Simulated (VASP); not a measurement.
# ZrAg2 (I4/mmm) in VASP: notebook, part 2 of 2

VASP 6.6.1. Earlier steps stand in the parts before.

**3. Electric field gradients, PBEsol**

The input, INCAR:

```
ALGO = Normal
EDIFF = 1E-8
ENCUT = 520
GGA = PS
ISIF = 2
ISMEAR = -1
LASPH = T
LCHARG = F
LEFG = T
LREAL = F
LWAVE = F
NBANDS = 24
NELM = 100
PREC = Accurate
SIGMA = 0.05
```

The input, KPOINTS:

```
k-points
0
Gamma
  14 14 14
```

The input, POSCAR:

```
ZrAg2
1.0
   -1.7716704750      1.7716704750      4.5049179300
    1.7716704750     -1.7716704750      4.5049179300
    1.7716704750      1.7716704750     -4.5049179300
Zr Ag
1 2
Direct
    0.0000000000      0.0000000000      0.0000000000
    0.6724923000      0.6724923000      0.0000000000
    0.3275077000      0.3275077000      0.0000000000
```

Potentials or basis: VASP PAW PBE potentials, release 64 (Zr_sv, Ag).

Launch:

```bash
$ cat potpaw_PBE.64/Zr_sv/POTCAR potpaw_PBE.64/Ag/POTCAR > POTCAR
$ mpirun -np 1 vasp_std > vasp.out
```

OUTCAR:

```text
EDIFF = 1E-8
   ENCUT = 520
   GGA = PS
   ISIF = 2
   ISMEAR = -1
   LASPH = T
   LREAL = F
   NELM = 100
   PREC = Accurate

 ion  position               nearest neighbor table
   1  0.000  0.000  0.000-   2 2.95   2 2.95   3 2.95   2 2.95   3 2.95   3 2.95   2 2.95   3 2.95
                             2 2.95   3 2.95
   2  0.672  0.672  0.000-   3 2.87   3 2.87   3 2.87   3 2.87   1 2.95   1 2.95   1 2.95   1 2.95
                             1 2.95   3 3.11
   3  0.328  0.328  0.000-   2 2.87   2 2.87   2 2.87   2 2.87   1 2.95   1 2.95   1 2.95   1 2.95
                             1 2.95   2 3.11

  LATTYP: Found a body centered tetragonal cell.
 ALAT       =     3.5433409500
 C/A-ratio  =     2.5427515972

  Lattice vectors:

 A1 = (  -1.7716704750,   1.7716704750,   4.5049179300)
 A2 = (   1.7716704750,  -1.7716704750,   4.5049179300)
 A3 = (   1.7716704750,   1.7716704750,  -4.5049179300)

Analysis of symmetry for initial positions (statically):
=====================================================================
 Subroutine PRICEL returns:
 Original cell was already a primitive cell.

 Routine SETGRP: Setting up the symmetry group for a
 body centered tetragonal supercell.

 Subroutine GETGRP returns: Found 16 space group operations
 (whereof 16 operations were pure point group operations)
 out of a pool of 16 trial point group operations.

The static configuration has the point symmetry D_4h.

Analysis of symmetry for dynamics (positions and initial velocities):
=====================================================================
 Subroutine PRICEL returns:
 Original cell was already a primitive cell.

 Routine SETGRP: Setting up the symmetry group for a
 body centered tetragonal supercell.
[... 164 lines left out ...]
      1     -40.3150      2.00000
      2     -18.4663      2.00000
      3     -18.2106      2.00000
      4     -18.2106      2.00000
      5       1.5421      2.00000
      6       2.9858      2.00000
[... 637 lines left out ...]
     23      16.0974      0.00000
     24      17.1098      0.00000

 [... further k-points ...]
[... 5 lines left out ...]
  --------------------------------------------------------------------------------------
  -------------------------------------------------------------------------------------
  Total       -1.2641810     -1.2641810     -1.4085838      0.0000000      0.0000000      0.0000000
  in kB      -35.8102262    -35.8102262    -39.9006986      0.0000000      0.0000000      0.0000000
  external PRESSURE =     -37.1737170 kB  Pullay stress =       0.0000000 kB

 VOLUME and BASIS-vectors are now :
 -----------------------------------------------------------------------------
  energy-cutoff  :      520.00
  volume of cell :       56.56
      direct lattice vectors                 reciprocal lattice vectors
    -1.771670475  1.771670475  4.504917930     0.000000000  0.282219525  0.110989813
     1.771670475 -1.771670475  4.504917930     0.282219525  0.000000000  0.110989813
     1.771670475  1.771670475 -4.504917930     0.282219525  0.282219525  0.000000000

 POSITION                                       TOTAL-FORCE (eV/Angst)
 -----------------------------------------------------------------------------------
      0.00000      0.00000      0.00000         0.000000      0.000000     -0.000000
      0.00000      0.00000      6.05905        -0.000000     -0.000000     -0.011525
      0.00000      0.00000      2.95079        -0.000000     -0.000000      0.011525
 -----------------------------------------------------------------------------------
    total drift:                               -0.000000     -0.000000      0.000000

  FREE ENERGIE OF THE ION-ELECTRON SYSTEM (eV)
  ---------------------------------------------------
  free  energy   TOTEN  =       -15.9736445353 eV

  energy  without entropy=      -15.9607773260  energy(sigma->0) =      -15.96721093

 Electric field gradients (V/A^2)
---------------------------------------------------------------------
 ion       V_xx      V_yy      V_zz      V_xy      V_xz      V_yz
---------------------------------------------------------------------
   1     -20.059   -20.059    40.118    -0.000    -0.000    -0.000
   2      -5.471    -5.471    10.942     0.001     0.001     0.001
   3      -5.471    -5.471    10.942     0.001     0.001     0.001
---------------------------------------------------------------------

 Electric field gradients after diagonalization (V/A^2)
 (convention: |V_zz| > |V_xx| > |V_yy|)
----------------------------------------------------------------------
 ion       V_xx      V_yy      V_zz     asymmetry (V_yy - V_xx)/ V_zz
----------------------------------------------------------------------
   1     -20.059   -20.059    40.118       0.000
   2      -5.472    -5.470    10.942       0.000
   3      -5.472    -5.470    10.942       0.000
----------------------------------------------------------------------

           NMR quadrupolar parameters

 Cq : quadrupolar parameter    Cq=e*Q*V_zz/h
 eta: asymmetry parameters     (V_yy - V_xx)/ V_zz
 Q  : nuclear electric quadrupole moment in mb (millibarn)
----------------------------------------------------------------------
 ion       Cq(MHz)       eta       Q (mb)
----------------------------------------------------------------------
   1       0.097       0.000       1.000
   2       0.026       0.000       1.000
   3       0.026       0.000       1.000
----------------------------------------------------------------------
```

OSZICAR:

```text
N       E                     dE             d eps       ncg     rms          rms(c)
DAV:   1     0.254586594898E+03    0.25459E+03   -0.18106E+04 11720   0.143E+03
DAV:   2    -0.908458695789E+01   -0.26367E+03   -0.25296E+03 13472   0.355E+02
DAV:   3    -0.176040310444E+02   -0.85194E+01   -0.84418E+01 17488   0.613E+01
DAV:   4    -0.177858418656E+02   -0.18181E+00   -0.18173E+00 14264   0.730E+00
DAV:   5    -0.177897171509E+02   -0.38753E-02   -0.38751E-02 16288   0.943E-01    0.135E+01
DAV:   6    -0.161995641688E+02    0.15902E+01   -0.54302E+00 12176   0.204E+01    0.603E+00
DAV:   7    -0.160070109400E+02    0.19255E+00   -0.66931E-01 14016   0.551E+00    0.235E+00
DAV:   8    -0.159775137160E+02    0.29497E-01   -0.99738E-02 14112   0.242E+00    0.129E+00
DAV:   9    -0.159739459527E+02    0.35678E-02   -0.10158E-02 13520   0.746E-01    0.882E-02
DAV:  10    -0.159736377310E+02    0.30822E-03   -0.15449E-03 13704   0.277E-01    0.376E-02
DAV:  11    -0.159736424363E+02   -0.47053E-05   -0.72063E-05 13808   0.605E-02    0.149E-02
DAV:  12    -0.159736447662E+02   -0.23299E-05   -0.41324E-06 14376   0.137E-02    0.719E-03
DAV:  13    -0.159736444611E+02    0.30512E-06   -0.16316E-06 14200   0.818E-03    0.218E-03
DAV:  14    -0.159736445392E+02   -0.78096E-07   -0.13184E-07 13632   0.280E-03    0.458E-04
DAV:  15    -0.159736445494E+02   -0.10240E-07   -0.67230E-09  9904   0.522E-04    0.145E-04
DAV:  16    -0.159736445363E+02    0.13129E-07   -0.15581E-09  7120   0.278E-04    0.222E-05
DAV:  17    -0.159736445353E+02    0.10164E-08   -0.26348E-10  6640   0.118E-04
   1 F= -.15973645E+02 E0= -.15967211E+02  d E =-.128672E-01
```

Run time: 9.4 min. Hardware: 1 thread of Intel Xeon Platinum 8259CL at 2.50GHz (Skylake/Cascade Lake), shared host; peak memory 0.47 GiB.

Results:

| Quantity | Value |
| --- | --- |
| Free energy | -15.9736 eV |
| Pressure | -3.7 GPa |
| Largest force | 0.012 eV/Å |
| Band gap on the k mesh | none (metal or under the smearing width) |

Forces on the atoms (eV/Å):
```
Zr   0.000  0.000  0.000
Ag   0.000  0.000 -0.012
Ag   0.000  0.000  0.012
```

Electric field gradients, principal values (V/Å²):
```
atom      Vxx      Vyy     Vzz
1 Zr  -20.059  -20.059  40.118
2 Ag   -5.470   -5.472  10.942
3 Ag   -5.470   -5.472  10.942
```

Caveat: the PAW data sets were made with another functional, which shifts forces and pressure a little.
